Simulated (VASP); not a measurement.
# RbAsF6 (R-3) in VASP: single point with PBEsol

Aim: the single point of RbAsF6 with PBEsol.

Program: VASP 6.6.1. These are calculated values, not measurements. Logs are shortened: lines on timing, memory, paths and dates and some standing lists are left out, and cuts for length are marked.

### 1 The structure

It takes space group R-3 (No. 148, trigonal). The conventional cell has a = 7.602 Å, b = 7.602 Å, c = 7.532 Å, α = 90.00°, β = 90.00°, γ = 120.00°. Rb (site symmetry -3) has 12 F at 3.00 to 3.09 Å as nearest neighbours. As (site symmetry -3) has 6 F at 1.75 Å as nearest neighbours. F (site symmetry 1) has 1 As at 1.75 Å as nearest neighbours.

The cell comes from a database or a generator and needn't be the stable form of this composition.

### 2 Single point, PBEsol

Contents of INCAR:

```
ALGO = Normal
EDIFF = 1E-7
ENCUT = 520
GGA = PS
ISIF = 2
ISMEAR = -1
LASPH = True
LCHARG = True
LELF = True
LREAL = False
LVHAR = True
LWAVE = False
NBANDS = 38
NELM = 60
PREC = Accurate
SIGMA = 0.01
```

Contents of KPOINTS:

```
k-points
0
Gamma
  6 6 6
```

Contents of POSCAR:

```
RbAsF6
1.0
    3.8008873488      2.1944433171      2.5108309818
   -3.8008873488      2.1944433171      2.5108309818
    0.0000000000     -4.3888866849      2.5108309375
Rb As F
1 1 6
Direct
    0.5000000000      0.5000000000      0.5000000000
    1.0000000000      0.0000000000      0.0000000000
    0.0771926194      0.7267467048      0.7882657300
    0.7882657300      0.0771926194      0.7267467048
    0.2732532952      0.2117342700      0.9228073806
    0.2117342700      0.9228073806      0.2732532952
    0.9228073806      0.2732532952      0.2117342700
    0.7267467048      0.7882657300      0.0771926194
```

Potentials or basis: VASP PAW PBE potentials, release 64 (Rb_sv, As, F).

Launch:

```
> cat potpaw_PBE.64/Rb_sv/POTCAR potpaw_PBE.64/As/POTCAR potpaw_PBE.64/F/POTCAR > POTCAR
> mpirun -np 1 vasp_std > vasp.out
```

OUTCAR:

```text
EDIFF = 1E-7
   ENCUT = 520
   GGA = PS
   ISIF = 2
   ISMEAR = -1
   LASPH = True
   LREAL = False
   NELM = 60
   PREC = Accurate

 ion  position               nearest neighbor table
   1  0.500  0.500  0.500-   4 3.00   6 3.00   3 3.00   7 3.00   5 3.00   8 3.00   3 3.09   7 3.09
                             6 3.09   4 3.09   8 3.09   5 3.09   2 3.77   2 3.77
   2  0.000  0.000  0.000-   3 1.75   7 1.75   6 1.75   4 1.75   5 1.75   8 1.75   1 3.77   1 3.77

   3  0.077  0.727  0.788-   2 1.75   1 3.00   1 3.09
   4  0.788  0.077  0.727-   2 1.75   1 3.00   1 3.09
   5  0.273  0.212  0.923-   2 1.75   1 3.00   1 3.09
   6  0.212  0.923  0.273-   2 1.75   1 3.00   1 3.09
   7  0.923  0.273  0.212-   2 1.75   1 3.00   1 3.09
   8  0.727  0.788  0.077-   2 1.75   1 3.00   1 3.09

  LATTYP: Found a trigonal (rhomboedric) cell.
 ALAT       =     5.0563423865
 COS(alpha) =    -0.1301264605

  Lattice vectors:

 A1 = (   3.8008873488,   2.1944433171,   2.5108309818)
 A2 = (  -3.8008873488,   2.1944433171,   2.5108309818)
 A3 = (   0.0000000000,  -4.3888866849,   2.5108309375)

Analysis of symmetry for initial positions (statically):
=====================================================================
 Subroutine PRICEL returns:
 Original cell was already a primitive cell.

 Routine SETGRP: Setting up the symmetry group for a
 trigonal (rhombohedral) supercell.

 Subroutine GETGRP returns: Found  6 space group operations
 (whereof  6 operations were pure point group operations)
 out of a pool of 12 trial point group operations.

The static configuration has the point symmetry S_6 .

Analysis of symmetry for dynamics (positions and initial velocities):
=====================================================================
 Subroutine PRICEL returns:
 Original cell was already a primitive cell.

 Routine SETGRP: Setting up the symmetry group for a
 trigonal (rhombohedral) supercell.

 Subroutine GETGRP returns: Found  6 space group operations
 (whereof  6 operations were pure point group operations)
 out of a pool of 12 trial point group operations.

The dynamic configuration has the point symmetry S_6 .

 Subroutine INISYM returns: Found  6 space group operations
 (whereof  6 operations are pure point group operations),
 and found     1 'primitive' translations

----------------------------------------------------------------------------------------

                                     Primitive cell

  volume of cell :     125.6545

  direct lattice vectors                    reciprocal lattice vectors
     3.800887349  2.194443317  2.510830982     0.131548229  0.075949405  0.132758174
    -3.800887349  2.194443317  2.510830982    -0.131548229  0.075949405  0.132758174
     0.000000000 -4.388886685  2.510830938     0.000000000 -0.151898812  0.132758173

  length of vectors
     5.056342386  5.056342386  5.056342387     0.201737407  0.201737407  0.201737407

  position of ions in fractional coordinates (direct lattice)
     0.500000000  0.500000000  0.500000000
     0.000000000  0.000000000  0.000000000
     0.077192619  0.726746705  0.788265730
     0.788265730  0.077192619  0.726746705
     0.273253295  0.211734270  0.922807381
     0.211734270  0.922807381  0.273253295
     0.922807381  0.273253295  0.211734270
     0.726746705  0.788265730  0.077192619

  ion indices of the primitive-cell ions
   primitive index   ion index
                 1           1
                 2           2
                 3           3
                 4           4
                 5           5
                 6           6
                 7           7
                 8           8

----------------------------------------------------------------------------------------

 KPOINTS: k-points

Automatic generation of k-mesh.
 Grid dimensions read from file:
 generate k-points for:    6    6    6

 Generating k-lattice:

  Cartesian coordinates                     Fractional coordinates (reciprocal lattice)
     0.021924705  0.012658234  0.022126362     0.166666667 -0.000000000  0.000000000
    -0.021924705  0.012658234  0.022126362    -0.000000000  0.166666667  0.000000000
     0.000000000 -0.025316469  0.022126362    -0.000000000 -0.000000000  0.166666667

  Length of vectors
     0.033622901  0.033622901  0.033622901

  Shift w.r.t. Gamma in fractional coordinates (k-lattice)
     0.000000000  0.000000000  0.000000000

 Subroutine IBZKPT returns following result:
 ===========================================

 Found     40 irreducible k-points:

 Following reciprocal coordinates:
            Coordinates               Weight
  0.000000  0.000000  0.000000      1.000000
  0.166667  0.000000  0.000000      6.000000
  0.333333 -0.000000 -0.000000      6.000000
  0.500000 -0.000000  0.000000      3.000000
  0.166667  0.166667  0.000000      6.000000
  0.333333  0.166667 -0.000000      6.000000
[... 16 lines left out ...]
  0.333333  0.333333  0.166667      6.000000
  0.500000  0.333333  0.166667      6.000000
 [... further k-points ...]
   k-points           NKPTS =     40   k-points in BZ     NKDIM =     40   number of bands    NBANDS=     38
   number of dos      NEDOS =    301   number of ions     NIONS =      8
   total plane-waves  NPLWV =  64000
   dimension x,y,z NGX =    40 NGY =   40 NGZ =   40
   dimension x,y,z NGXF=    80 NGYF=   80 NGZF=   80
   ions per type =               1   1   6
   NGX,Y,Z   is equivalent  to a cutoff of  13.15, 13.15, 13.15 a.u.
   NGXF,Y,Z  is equivalent  to a cutoff of  26.30, 26.30, 26.30 a.u.
 SYSTEM =  unknown system
   PREC   = accura    normal or accurate (medium, high low for compatibility)
   ISTART =      0    job   : 0-new  1-cont  2-samecut
   ICHARG =      2    charge: 1-file 2-atom 10-const
   ISPIN  =      1    spin polarized calculation?
   LNONCOLLINEAR =      F non collinear calculations
   LSORBIT =      F    spin-orbit coupling
   LASPH  =      T    aspherical Exc in radial PAW
   ENCUT  =  520.0 eV  38.22 Ry    6.18 a.u.   9.40  9.40  9.40*2*pi/ulx,y,z
   NELM   =     60;   NELMIN=  2; NELMDL= -5     # of ELM steps
   EDIFF  = 0.1E-06   stopping-criterion for ELM
   LREAL  =      F    real-space projection
   EDIFFG = 0.1E-05   stopping-criterion for IOM
   NSW    =      0    number of steps for IOM
   IBRION =     -1    ionic relax: 0-MD 1-quasi-New 2-CG
   NFREE  =      0    steps in history (QN), initial steepest desc. (CG)
   ISIF   =      2    stress and relaxation
   ISYM   =      2    0-nonsym 1-usesym 2-fastsym
   POTIM  = 0.5000    time-step for ionic-motion
   TEBEG  =    0.0;   TEEND  =   0.0 temperature during run
   PSTRESS=    0.0 pullay stress
   NELECT =      56.0000    total number of electrons
   NUPDOWN=      -1.0000    fix difference up-down
   EMIN   =  10.00;   EMAX   =-10.00  energy-range for DOS
   EFERMI =   0.00;   METHOD = LEGACY
   ISMEAR =    -1;   SIGMA  =   0.01  broadening in eV -4-tet -1-fermi 0-gaus
   EFERMI_NEDOS =   21; number of points for ismear=-14 and -15
   IALGO  =     38    algorithm
   IMIX   =      4    mixing-type and parameters
     AMIX     =   0.40;   BMIX     =  1.00
     AMIX_MAG =   1.60;   BMIX_MAG =  1.00
  volume/ion in A,a.u.               =      15.71       105.99
  Fermi-wavevector in a.u.,A,eV,Ry     =   1.250484  2.363072 21.275570  1.563710
  Thomas-Fermi vector in A             =   2.384476
   LORBIT       =      0    0 simple, 1 ext, 2 COOP (PROOUT), +10 PAW based schemes
   GGA     = PS    functional components
   LHFCALC =     F    Hartree Fock is set to
   AEXX    =    0.0000 exact exchange contribution
   IVDW    =     0    specifies the selected vdW correction
   LEPSILON=     F    determine dielectric tensor
   LRPA    =     F    only Hartree local field effects (RPA)
 non-spin polarized calculation
  energy-cutoff  :      520.00
  volume of cell :      125.65
 maximum number of plane-waves:      3400
 NGX is ok and might be reduce to    40
   NGX = 19   NGY = 19   NGZ = 19

 number of electron      55.9999991 magnetization

 Free energy of the ion-electron system (eV)
  ---------------------------------------------------
  ext. energy  EPLUGINS =         0.00000000
  ---------------------------------------------------
  free energy    TOTEN  =       -37.44613072 eV

  energy without entropy =      -37.44613072  energy(sigma->0) =      -37.44613072

 E-fermi :  -2.9306     XC(G=0):  -8.7124

 val. band max:       -3.1767581022   @ k =   0.0000   0.0000   0.0000
 cond. band min:       2.1790113950   @ k =   0.0000   0.0000   0.0000
 fundamental gap:      5.3557694972
 Fermi energy:        -2.9305904371

 k-point     1 :       0.0000    0.0000    0.0000
  band No.  band energies     occupation
      1     -25.5634      2.00000
      2     -24.9240      2.00000
      3     -23.9058      2.00000
      4     -23.8642      2.00000
      5     -23.8642      2.00000
      6     -23.1278      2.00000
[... 30 lines left out ...]
     37       9.7436      0.00000
     38       9.8431      0.00000

 k-point     2 :       0.1667    0.0000    0.0000
  band No.  band energies     occupation
      1     -25.5423      2.00000
      2     -24.9437      2.00000
      3     -23.9075      2.00000
      4     -23.8702      2.00000
      5     -23.8588      2.00000
      6     -23.1333      2.00000
[... 30 lines left out ...]
     37       9.8435      0.00000
     38      10.0137      0.00000

 k-point     3 :       0.3333   -0.0000   -0.0000
  band No.  band energies     occupation
      1     -25.4950      2.00000
      2     -24.9888      2.00000
      3     -23.9153      2.00000
      4     -23.8777      2.00000
      5     -23.8475      2.00000
      6     -23.1447      2.00000
[... 30 lines left out ...]
     37       9.9589      0.00000
[... 781 lines left out ...]
 k-point    23 :       0.3333    0.3333    0.1667
  band No.  band energies     occupation
      1     -25.4416      2.00000
      2     -25.0011      2.00000
      3     -23.9334      2.00000
      4     -23.8941      2.00000
      5     -23.8562      2.00000
      6     -23.1531      2.00000
[... 30 lines left out ...]
     37       9.9020      0.00000
     38      10.0306      0.00000

 k-point    24 :       0.5000    0.3333    0.1667
  band No.  band energies     occupation
      1     -25.4418      2.00000
      2     -24.9859      2.00000
      3     -23.9491      2.00000
      4     -23.8953      2.00000
      5     -23.8461      2.00000
      6     -23.1656      2.00000
[... 30 lines left out ...]
     37       9.9785      0.00000
     38      10.2613      0.00000

 [... further k-points ...]
[... 5 lines left out ...]
  --------------------------------------------------------------------------------------
  -------------------------------------------------------------------------------------
  Total        0.7622545      0.7622545      0.8411604     -0.0000000     -0.0000000      0.0000000
  in kB        9.7192435      9.7192435     10.7253462     -0.0000003     -0.0000000      0.0000000
  external PRESSURE =      10.0546111 kB  Pullay stress =       0.0000000 kB

 VOLUME and BASIS-vectors are now :
 -----------------------------------------------------------------------------
  energy-cutoff  :      520.00
  volume of cell :      125.65
      direct lattice vectors                 reciprocal lattice vectors
     3.800887349  2.194443317  2.510830982     0.131548229  0.075949405  0.132758174
    -3.800887349  2.194443317  2.510830982    -0.131548229  0.075949405  0.132758174
     0.000000000 -4.388886685  2.510830938     0.000000000 -0.151898812  0.132758173

 POSITION                                       TOTAL-FORCE (eV/Angst)
 -----------------------------------------------------------------------------------
      0.00000     -0.00000      3.76625        -0.000000      0.000000      0.000000
      0.00000      0.00000      0.00000        -0.000000      0.000000     -0.000000
     -2.46888     -1.69541      3.99776         0.223379      0.084012     -0.171198
      2.70271     -1.29041      3.99776        -0.184446      0.151446     -0.171198
      0.23383     -2.98582      3.53474         0.038933      0.235458      0.171198
     -2.70271      1.29041      3.53474         0.184446     -0.151446      0.171198
      2.46888      1.69541      3.53474        -0.223379     -0.084012      0.171198
     -0.23383      2.98582      3.99776        -0.038933     -0.235458     -0.171198
 -----------------------------------------------------------------------------------
    total drift:                                0.000000      0.000000     -0.000000

  FREE ENERGIE OF THE ION-ELECTRON SYSTEM (eV)
  ---------------------------------------------------
  free  energy   TOTEN  =       -37.4461307169 eV

  energy  without entropy=      -37.4461307169  energy(sigma->0) =      -37.44613072
```

Wall time 1.9 min (1 thread of Intel Xeon Platinum 8559C (Emerald Rapids), shared host); peak memory 0.34 GiB.

Results:

| Property | Result |
| --- | --- |
| Free energy | -37.4461 eV |
| Pressure | 1.0 GPa |
| Largest force | 0.294 eV/Å |
| Band gap on the k mesh | 5.36 eV, direct |

Forces on the atoms (eV/Å):
```
Rb   0.000  0.000  0.000
As   0.000  0.000  0.000
F    0.223  0.084 -0.171
F   -0.184  0.151 -0.171
F    0.039  0.235  0.171
F    0.184 -0.151  0.171
F   -0.223 -0.084  0.171
F   -0.039 -0.235 -0.171
```

Stress tensor (GPa, compression positive):
```
0.97 0.00 0.00
0.00 0.97 0.00
0.00 0.00 1.07
```

Levels at points of the mesh, in eV from the valence-band top:
```
           k point  band 26  band 27  band 28  band 29  band 30  band 31
(0.00, 0.00, 0.00)    -0.36    -0.36     0.00     5.36     9.73    11.47
(0.50, 0.00, 0.00)    -0.31    -0.20    -0.10     6.09     9.58    10.54
(0.50, 0.50, 0.00)    -0.33    -0.21    -0.16     6.17    10.70    10.94
(0.50, 0.50, 0.50)    -0.34    -0.19    -0.19     6.23    10.81    11.03
```

Caveat: the PAW data sets were made with another functional, which shifts forces and pressure a little. A k mesh can miss the band edges.
